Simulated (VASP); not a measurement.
# Hf8CuO16 (a cell with a defect) in VASP: a series of runs

Hf8CuO16 (a cell with a defect) is run at these levels: PBE, LDA, r2SCAN; tasks: single point.

All numbers are computed with VASP 6.6.1; they aren't measurements. Logs are shortened: lines on timing, memory, paths and dates and some standing lists are left out, and cuts for length are marked.

### 1 The cell of the first run

The cell holds a defect, 25 atoms: a = 7.192 Å, b = 7.352 Å, c = 7.330 Å, α = 58.66°, β = 60.82°, γ = 60.52°.

### 2 Single point, PBE, collinear spin

INCAR reads:

```
PREC     = Accurate       # precision mode
ENCUT    = 520            # plane-wave cutoff, eV
EDIFF    = 1E-6           # SCF threshold, eV
ISMEAR   = -1             # smearing method
SIGMA    = 0.01           # smearing width, eV
LREAL    = False          # projectors in reciprocal space
LASPH    = True           # aspherical terms in the spheres
NELM     = 200            # most SCF steps
ALGO     = Normal         # electronic algorithm
ISIF     = 2              # what is computed and relaxed
LWAVE    = False          # write WAVECAR
LCHARG   = False          # write CHGCAR
ISPIN    = 2              # spin polarisation
MAGMOM   = 0.01 0.08 0 0.05 0.02 0.02 0.02 0 0 0 0 0.07 0.05 0 0 0.01 0.01 0 0 0.02 0 0.02 0 0 0.13 # initial moments
LORBIT   = 11             # projections on sites
NUPDOWN  = 1.0            # fixed moment
LMAXMIX  = 4              # l up to which the mixer works
GGA      = PE             # functional
NBANDS   = 116            # bands
GGA_COMPAT= False
```

KPOINTS reads:

```
regular mesh
0
Gamma
  1 1 1
```

POSCAR reads:

```
Hf8CuO16
1.0
    0.0000000000      5.0697034780      5.1017273329
    5.2943205230      0.0000000000      5.1017273329
    5.2943205230      5.0697034780      0.0000000000
Hf O Cu
8 16 1
Direct
    0.2469660314      0.0091035592      0.0201261832
    0.7416530012      0.4997018375      0.5340793571
    0.2856262444      0.4623420251      0.9800168254
    0.7725046301      0.9582729124      0.4923575103
    0.2255753129      0.0164017104      0.5093575184
    0.7302366019      0.5090108456      0.0188505867
    0.2542534337      0.4846488410      0.4771158675
    0.7431831671      1.0072655367      0.9519030393
    0.0535176301      0.3325850617      0.0344272779
    0.5360610707      0.8244778139      0.5429728983
    0.4086594024      0.4695172402      0.6554858145
    0.9000637606      1.0391565006      0.1140988118
    0.1161002208      0.3696775559      0.3504874145
    0.6074890746      0.8846490942      0.8453665227
    0.3468003166      0.6447992491      0.1104225722
    0.8469399928      0.1445516186      0.6061540202
    0.1313996945      0.8586025816      0.4009638860
    0.6295053034      0.3581344271      0.8972502287
    0.4057773944      0.0839754685      0.1427939215
    0.9038764498      0.5663259640      0.6738216857
    0.2272856072      0.1531382315      0.7040577054
    0.7141355003      0.6558569523      0.2067827475
    0.0787561619      0.7852978722      0.8468247857
    0.5807897216      0.2814855824      0.3412581130
    0.9912614928      0.7213808144      0.2044564670
```

Potentials or basis: VASP PAW PBE potentials, release 64 (Hf_pv, O, Cu).

Started as:

```console
$ cat potpaw_PBE.64/Hf_pv/POTCAR potpaw_PBE.64/O/POTCAR potpaw_PBE.64/Cu/POTCAR > POTCAR
$ mpirun -np 1 vasp_gam > vasp.out
```

OUTCAR:

```text
PREC = Accurate
   ENCUT = 520
   EDIFF = 1E-6
   ISMEAR = -1
   LREAL = False
   LASPH = True
   NELM = 200
   ISIF = 2
   ISPIN = 2
   LORBIT = 11
   NUPDOWN = 1.0
   GGA = PE

 ion  position               nearest neighbor table
   1  0.247  0.009  0.020-  21 2.03   9 2.11  19 2.13  12 2.17  14 2.20  15 2.20  17 2.27  25 2.85
                             3 3.33   8 3.35   4 3.49   5 3.54   7 3.55   6 3.61   7 3.68   6 3.72
   2  0.742  0.500  0.534-  10 2.12  22 2.12  18 2.16  16 2.16  11 2.19  20 2.21  13 2.29  25 2.50
                             8 3.31   3 3.32   4 3.33   7 3.45   6 3.55   5 3.56   5 3.78   6 3.78
   3  0.286  0.462  0.980-  18 2.06  11 2.08  23 2.08   9 2.09  13 2.23  19 2.26  15 2.29  25 2.59
                             2 3.32   1 3.33   8 3.36   6 3.53   5 3.54   7 3.62   5 3.71   6 3.71
   4  0.773  0.958  0.492-  24 2.07  14 2.14  17 2.15  10 2.16  16 2.28  12 2.29  20 2.35  25 2.80
                             2 3.33   8 3.47   1 3.49   7 3.51   6 3.53   5 3.56   5 3.69   6 3.71
   5  0.226  0.016  0.509-  10 2.03  13 2.11  21 2.14  17 2.17  23 2.23  19 2.24  16 2.26   8 3.41
                             7 3.43   3 3.54   1 3.54   4 3.56   2 3.56   4 3.69   3 3.71   2 3.78
   6  0.730  0.509  0.019-   9 2.06  22 2.08  20 2.11  24 2.17  18 2.24  14 2.25  15 2.29  12 2.84
                             7 3.44   8 3.48   4 3.53   3 3.53   2 3.55   1 3.61   4 3.71   3 3.71
   7  0.254  0.485  0.477-  11 2.02  24 2.13  20 2.16  21 2.16  15 2.19  13 2.26  17 2.27  25 2.73
                             5 3.43   6 3.44   2 3.45   4 3.51   1 3.55   3 3.62   1 3.68   3 3.72
   8  0.743  0.007  0.952-  16 2.06  19 2.08  12 2.14  18 2.16  23 2.17  14 2.17  22 2.31  25 2.55
                             2 3.31   1 3.35   3 3.36   5 3.41   4 3.47   6 3.48
   9  0.054  0.333  0.034-   6 2.06   3 2.09   1 2.11
  10  0.536  0.824  0.543-   5 2.03   2 2.12   4 2.16
  11  0.409  0.470  0.655-   7 2.02   3 2.08   2 2.19
  12  0.900  0.039  0.114-  25 1.91   8 2.14   1 2.17   4 2.29   6 2.84
  13  0.116  0.370  0.350-  25 2.10   5 2.11   3 2.23   7 2.26   2 2.29
  14  0.607  0.885  0.845-   4 2.14   8 2.17   1 2.20   6 2.25
  15  0.347  0.645  0.110-  25 2.14   7 2.19   1 2.20   3 2.29   6 2.29
  16  0.847  0.145  0.606-   8 2.06   2 2.16   5 2.26   4 2.28
  17  0.131  0.859  0.401-   4 2.15   5 2.17   1 2.27   7 2.27
  18  0.630  0.358  0.897-   3 2.06   8 2.16   2 2.16   6 2.24
  19  0.406  0.084  0.143-   8 2.08   1 2.13   5 2.24   3 2.26
  20  0.904  0.566  0.674-   6 2.11   7 2.16   2 2.21   4 2.35
  21  0.227  0.153  0.704-   1 2.03   5 2.14   7 2.16
  22  0.714  0.656  0.207-   6 2.08   2 2.12  25 2.26   8 2.31
  23  0.079  0.785  0.847-   3 2.08   8 2.17  25 2.21   5 2.23
  24  0.581  0.281  0.341-   4 2.07   7 2.13   6 2.17
  25  0.991  0.721  0.204-  12 1.91  13 2.10  15 2.14  23 2.21  22 2.26   2 2.50   8 2.55   3 2.59
                             7 2.73   4 2.80   1 2.85

  LATTYP: Found a face centered orthorhombic cell.
 ALAT       =    10.1394069560
 B/A-ratio  =     1.0063167116
 C/A-ratio  =     1.0443057559

  Lattice vectors:

 A1 = (  -5.2943205230,   0.0000000000,  -5.1017273329)
 A2 = (  -5.2943205230,   5.0697034780,   0.0000000000)
 A3 = (   0.0000000000,   5.0697034780,  -5.1017273329)

Analysis of symmetry for initial positions (statically):
=====================================================================
 Subroutine PRICEL returns:
 Original cell was already a primitive cell.

 Routine SETGRP: Setting up the symmetry group for a
 face centered orthorhombic supercell.

 Subroutine GETGRP returns: Found  1 space group operations
 (whereof  1 operations were pure point group operations)
 out of a pool of  8 trial point group operations.

The static configuration has the point symmetry C_1 .

Analysis of symmetry for dynamics (positions and initial velocities):
=====================================================================
 Subroutine PRICEL returns:
 Original cell was already a primitive cell.

 Routine SETGRP: Setting up the symmetry group for a
 face centered orthorhombic supercell.

 Subroutine GETGRP returns: Found  1 space group operations
 (whereof  1 operations were pure point group operations)
 out of a pool of  8 trial point group operations.

The dynamic configuration has the point symmetry C_1 .

Analysis of structural, dynamic, and magnetic symmetry:
=====================================================================
 Subroutine PRICEL returns:
 Original cell was already a primitive cell.

 Routine SETGRP: Setting up the symmetry group for a
 face centered orthorhombic supercell.

 Subroutine GETGRP returns: Found  1 space group operations
 (whereof  1 operations were pure point group operations)
 out of a pool of  8 trial point group operations.

[... 117 lines left out ...]
   LNONCOLLINEAR =      F non collinear calculations
   LSORBIT =      F    spin-orbit coupling
[... 22 lines left out ...]
     AMIX     =   0.40;   BMIX     =  1.00
     AMIX_MAG =   1.60;   BMIX_MAG =  1.00
  volume/ion in A,a.u.               =      10.95        73.93
  Fermi-wavevector in a.u.,A,eV,Ry     =   1.441591  2.724212 28.275413  2.078184
  Thomas-Fermi vector in A             =   2.560206
   LORBIT       =     11    0 simple, 1 ext, 2 COOP (PROOUT), +10 PAW based schemes
   GGA     = PE    functional components
   LHFCALC =     F    Hartree Fock is set to
   AEXX    =    0.0000 exact exchange contribution
   IVDW    =     0    specifies the selected vdW correction
   LEPSILON=     F    determine dielectric tensor
   LRPA    =     F    only Hartree local field effects (RPA)
 spin polarized calculation
  energy-cutoff  :      520.00
  volume of cell :      273.87
 maximum number of plane-waves:      3694
 NGX is ok and might be reduce to    54
   NGX = 27   NGY = 27   NGZ = 27

 number of electron     187.0000003 magnetization       1.0000126

 Free energy of the ion-electron system (eV)
  ---------------------------------------------------
  ext. energy  EPLUGINS =         0.00000000
  ---------------------------------------------------
  free energy    TOTEN  =      -240.57134368 eV

  energy without entropy =     -240.57134368  energy(sigma->0) =     -240.57134368

 E-fermi :   5.0615     XC(G=0): -11.8592

 val. band max:        6.9725357405   @ k =   0.0000   0.0000   0.0000
 cond. band min:       7.4230398470   @ k =   0.0000   0.0000   0.0000
 fundamental gap:      0.4505041065
 Fermi energy:         7.2239338141

 spin component 1

 k-point     1 :       0.0000    0.0000    0.0000
  band No.  band energies     occupation
      1     -25.9550      1.00000
      2     -25.8919      1.00000
      3     -25.8659      1.00000
      4     -25.8468      1.00000
      5     -25.8225      1.00000
      6     -25.8015      1.00000
[... 97 lines left out ...]
    104       9.3742      0.00000
    105       9.5009      0.00000
 Fermi energy:         5.0614583649

 spin component 2

 k-point     1 :       0.0000    0.0000    0.0000
  band No.  band energies     occupation
      1     -25.9441      1.00000
      2     -25.8686      1.00000
      3     -25.8427      1.00000
      4     -25.8205      1.00000
      5     -25.8058      1.00000
      6     -25.7817      1.00000
[... 97 lines left out ...]
    104       9.4568      0.00000
    105       9.5546      0.00000
 [bands above 105 left out]

------------------------ aborting loop because EDIFF is reached ----------------------------------------

  FORCE on cell =-STRESS in cart. coord.  units (eV):
  Direction    XX          YY          ZZ          XY          YZ          ZX
  --------------------------------------------------------------------------------------
  -------------------------------------------------------------------------------------
  Total        7.5124680      9.9738677     10.5273349     -0.6782487      0.2390559     -2.5182889
  in kB       43.9494240     58.3490996     61.5869920     -3.9678891      1.3985242    -14.7324884
  external PRESSURE =      54.6285052 kB  Pullay stress =       0.0000000 kB

 VOLUME and BASIS-vectors are now :
 -----------------------------------------------------------------------------
  energy-cutoff  :      520.00
  volume of cell :      273.87
      direct lattice vectors                 reciprocal lattice vectors
     0.000000000  5.069703478  5.101727333    -0.094440825  0.098625098  0.098006022
     5.294320523  0.000000000  5.101727333     0.094440825 -0.098625098  0.098006022
     5.294320523  5.069703478  0.000000000     0.094440825  0.098625098 -0.098006022

 POSITION                                       TOTAL-FORCE (eV/Angst)
 -----------------------------------------------------------------------------------
      0.15475      1.35408      1.30640         0.005566      0.122537      0.416591
      5.47317      6.46758      6.33305         0.137168      0.120720      0.524454
      7.63631      6.41644      3.81593        -0.207584      0.009932      0.136454
      7.68010      6.41248      8.82996        -0.209673      0.087386      0.081588
      2.78354      3.72589      1.23450        -0.188022     -0.019943      0.493983
      2.79467      3.79765      6.32230        -0.346812      0.141533      0.456996
[... 17 lines left out ...]
      3.29700      4.67451      4.39909        -0.045094      0.061417     -0.075707
      4.90168      6.06194      8.73743        -0.010420      0.015278     -0.069993
 -----------------------------------------------------------------------------------
    total drift:                               -0.000802     -0.000774      0.000160

  FREE ENERGIE OF THE ION-ELECTRON SYSTEM (eV)
  ---------------------------------------------------
  free  energy   TOTEN  =      -240.5713436784 eV

  energy  without entropy=     -240.5713436784  energy(sigma->0) =     -240.57134368

 total charge

# of ion       s       p       d       tot
------------------------------------------
    1        0.310   6.621   1.449   8.380
    2        0.306   6.609   1.499   8.414
    3        0.324   6.642   1.523   8.489
    4        0.296   6.557   1.400   8.253
    5        0.307   6.591   1.408   8.306
    6        0.309   6.582   1.407   8.298
[... 17 lines left out ...]
   24        1.557   3.530   0.000   5.087
   25        0.470   0.454   9.321  10.245
--------------------------------------------------
tot         27.887 109.964  20.958 158.809

 magnetization (x)

# of ion       s       p       d       tot
------------------------------------------
    1        0.000   0.000   0.014   0.015
    2        0.005   0.021   0.139   0.166
    3        0.001   0.000   0.008   0.010
    4        0.005   0.009   0.095   0.109
    5        0.006   0.003   0.037   0.047
    6        0.008   0.002   0.044   0.054
[... 17 lines left out ...]
   24        0.000   0.001   0.000   0.001
   25        0.072   0.048   0.081   0.201
--------------------------------------------------
tot          0.120   0.211   0.464   0.796
```

Run time: 3.3 min. Hardware: 1 thread of Intel Xeon (Emerald Rapids), shared host; peak memory 0.53 GiB.

What came out:

| Quantity | Value |
| --- | --- |
| Free energy | -240.5713 eV |
| Pressure | 5.5 GPa |
| Largest force | 0.591 eV/Å |
| Net moment | 1.00 μB per cell |
| Site moments | Hf +0.01, +0.17, +0.11, +0.05, -0.00 (each value once); O +0.00, +0.06, +0.04, -0.00, +0.01, +0.02 (each value once); Cu +0.20 μB |
| Valence electrons inside the program's atomic spheres | Hf 8.38, 8.41, 8.49, 8.25, 8.31, 8.30, 8.37, 8.46; O 5.11, 5.10, 5.08, 5.09, 5.12, 5.14, 5.07 (each value once); Cu 10.24 |

Forces on the atoms (eV/Å):
```
Hf   0.006  0.123  0.417
Hf   0.137  0.121  0.524
Hf  -0.208  0.010  0.136
Hf  -0.210  0.087  0.082
Hf  -0.188 -0.020  0.494
Hf  -0.347  0.142  0.457
Hf   0.027 -0.108  0.252
Hf   0.063 -0.143  0.159
O    0.221  0.039  0.021
O    0.091  0.067 -0.086
O   -0.109  0.043 -0.213
O   -0.072  0.032  0.131
O   -0.107  0.214 -0.267
O   -0.011  0.022 -0.149
O    0.265  0.000 -0.067
O    0.196 -0.002 -0.128
O    0.077 -0.117 -0.428
O    0.105 -0.133 -0.280
O    0.057 -0.164 -0.093
O    0.022 -0.232 -0.131
O   -0.008 -0.006 -0.356
O    0.075 -0.107 -0.287
O   -0.027  0.056 -0.042
O   -0.045  0.061 -0.076
Cu  -0.010  0.015 -0.070
```

Caveat: the k points lie up to 1.06 Å⁻¹ apart, too coarse for converged energies, forces and pressures; spin-orbit coupling is left out, which moves the levels of the heavy elements; the total moment is fixed, so each spin has its own Fermi level and the state may be an excited one.

### 3 Single point, LDA

INCAR reads:

```
SYSTEM = Hf8CuO16
  PREC = Accurate
  ENCUT = 520
  EDIFF = 1E-6
  ISMEAR = -1
  SIGMA = 0.01
  LREAL = .False.
  LASPH = .True.
  NELM = 120
  ALGO = Normal
  ISIF = 2
  LWAVE = .False.
  LCHARG = .False.
  NELECT = 186.0
  NBANDS = 112
  GGA_COMPAT = .False.
```

KPOINTS reads:

```
Automatic mesh
0
Gamma
  1 1 1
  0.25 0.25 0.25
```

POSCAR reads:

```
Hf8CuO16
1.0
    0.0000000000      5.0697034780      5.1017273329
    5.2943205230      0.0000000000      5.1017273329
    5.2943205230      5.0697034780      0.0000000000
Hf O Cu
8 16 1
Direct
    0.2442924707      0.0075307761      0.0233019566
    0.7334705355      0.4995580422      0.5389639360
    0.2887024678      0.4579788812      0.9815639707
    0.7706329063      0.9721278148      0.4956528007
    0.2246714551      0.0195576617      0.5106607829
    0.7275459904      0.5202961912      0.0132046107
    0.2568036557      0.4863463102      0.4792527852
    0.7414936744      1.0080143883      0.9563595294
    0.0461494604      0.3324091750      0.0330096565
    0.5349294804      0.8282320045      0.5415616180
    0.4131752338      0.4587578950      0.6626918457
    0.8941805852      1.0081313703      0.1448259740
    0.1082640140      0.3822317546      0.3517003407
    0.6045366034      0.8874941585      0.8490795179
    0.3485012855      0.6444393103      0.1121000563
    0.8437374666      0.1468026603      0.6085171827
    0.1318469069      0.8582159667      0.4031170041
    0.6358739404      0.3560543841      0.9020653106
    0.4010442421      0.0892852710      0.1416717311
    0.8971317228      0.5864178317      0.6518386663
    0.2165364375      0.1575480496      0.7084260983
    0.7117669148      0.6588728451      0.2116697318
    0.0790201332      0.7835684897      0.8455289135
    0.5803433382      0.2864590972      0.3417092071
    0.9948124339      0.7057126879      0.1976436739
```

Potentials or basis: VASP PAW LDA potentials, release 64 (Hf_pv, O, Cu).

Started as:

```console
$ cat potpaw_LDA.64/Hf_pv/POTCAR potpaw_LDA.64/O/POTCAR potpaw_LDA.64/Cu/POTCAR > POTCAR
$ mpirun -np 1 vasp_std > vasp.out
```

Run time: 6 min. Hardware: 1 thread of Intel Xeon 8481C, shared host; peak memory 0.38 GiB.

Results (log left out):

| Item | Value |
| --- | --- |
| Free energy | -271.5157 eV |
| Largest force | 0.427 eV/Å |

Forces on the atoms (eV/Å):
```
Hf   0.147  0.043  0.119
Hf   0.220 -0.009  0.125
Hf  -0.205 -0.051 -0.154
Hf  -0.074 -0.018  0.001
Hf   0.003  0.004  0.048
Hf  -0.141 -0.032 -0.023
Hf  -0.190  0.040 -0.058
Hf  -0.110 -0.096 -0.065
O    0.015 -0.051  0.173
O   -0.032 -0.057  0.080
O    0.126  0.028 -0.019
O   -0.209  0.286 -0.237
O    0.052 -0.052  0.104
O   -0.011  0.177  0.001
O    0.298 -0.002 -0.030
O    0.194  0.102 -0.044
O    0.054 -0.135 -0.148
O   -0.071 -0.178 -0.164
O    0.033 -0.276  0.096
O    0.002 -0.231  0.063
O   -0.090  0.044 -0.125
O   -0.078  0.135 -0.087
O    0.121  0.150  0.127
O    0.090  0.148  0.152
Cu  -0.145  0.030  0.064
```

Levels at points of the mesh, in eV from the Fermi level:
```
           k point  band 91  band 92  band 93  band 94  band 95  band 96
(0.25, 0.25, 0.25)    -1.35    -1.02    -0.32     2.60     2.99     3.14
```

Caveat: the cell carries a net charge on a neutralising background, which shifts energy and pressure; the cell is charged against a uniform background, so pressure and absolute levels hang on convention; spin-orbit coupling is left out, which moves the levels of the heavy elements.

### 4 Single point, r2SCAN

POSCAR is that of step 3.

INCAR.step1 reads:

```
PREC = Accurate
ENCUT = 580
ISMEAR = -1
SIGMA = 0.01
LREAL = F
LASPH = T
NELM = 120
NBANDS = 112
NELECT = 186.0
GGA = PE
ALGO = Normal
EDIFF = 1E-5
LWAVE = T
LCHARG = F
GGA_COMPAT = F
```

INCAR.step2 reads:

```
PREC = Accurate
ENCUT = 580
EDIFF = 1E-6
ISMEAR = -1
SIGMA = 0.01
LREAL = F
LASPH = T
NELM = 120
ALGO = Normal
ISIF = 2
LWAVE = F
LCHARG = T
METAGGA = R2SCAN
LMIXTAU = T
LELF = T
LVHAR = T
NBANDS = 112
NELECT = 186.0
ISTART = 1
GGA_COMPAT = F
```

KPOINTS is that of step 3.

Potentials or basis: VASP PAW PBE potentials, release 64 (Hf_pv, O, Cu).

Started as:

```console
$ cat potpaw_PBE.64/Hf_pv/POTCAR potpaw_PBE.64/O/POTCAR potpaw_PBE.64/Cu/POTCAR > POTCAR
$ cp INCAR.step1 INCAR
$ mpirun -np 1 vasp_std > vasp.out
$ cp INCAR.step2 INCAR
$ mpirun -np 1 vasp_std > vasp.out
```

Run time: 13 min. Hardware: 1 thread of Intel Xeon 8481C, shared host; peak memory 0.57 GiB.

Results (log left out):

```
Free energy   : -562.1232 eV
Largest force : 0.296 eV/Å
```

Forces on the atoms (eV/Å):
```
Hf   0.101 -0.033  0.052
Hf   0.163 -0.086  0.045
Hf  -0.169 -0.086 -0.214
Hf  -0.013 -0.102 -0.073
Hf  -0.055  0.061 -0.043
Hf  -0.198  0.021 -0.120
Hf  -0.150  0.152 -0.124
Hf  -0.061 -0.022 -0.137
O    0.066 -0.049  0.185
O   -0.020 -0.051  0.089
O    0.103  0.020 -0.050
O   -0.090  0.164 -0.106
O   -0.071  0.021  0.074
O   -0.007  0.125  0.089
O    0.272 -0.052  0.105
O    0.193  0.047  0.073
O    0.012 -0.079 -0.081
O   -0.066 -0.153 -0.086
O    0.062 -0.207  0.185
O    0.017 -0.173  0.179
O   -0.069  0.053 -0.148
O   -0.053  0.075 -0.188
O    0.029  0.092  0.179
O    0.089  0.153  0.136
Cu  -0.086  0.108 -0.022
```

Levels at points of the mesh, in eV from the Fermi level:
| k point | band 89 | band 90 | band 91 | band 92 | band 93 | band 94 | band 95 | band 96 | band 97 | band 98 |
| --- | --- | --- | --- | --- | --- | --- | --- | --- | --- | --- |
| (0.25, 0.25, 0.25) | -1.80 | -1.70 | -1.45 | -1.07 | -0.30 | 3.00 | 3.38 | 3.56 | 3.71 | 3.91 |

Caveat: the cell carries a net charge on a neutralising background, which shifts energy and pressure; the cell is charged against a uniform background, so pressure and absolute levels hang on convention; the PAW data sets were made with another functional, which shifts forces and pressure a little; spin-orbit coupling is left out, which moves the levels of the heavy elements.
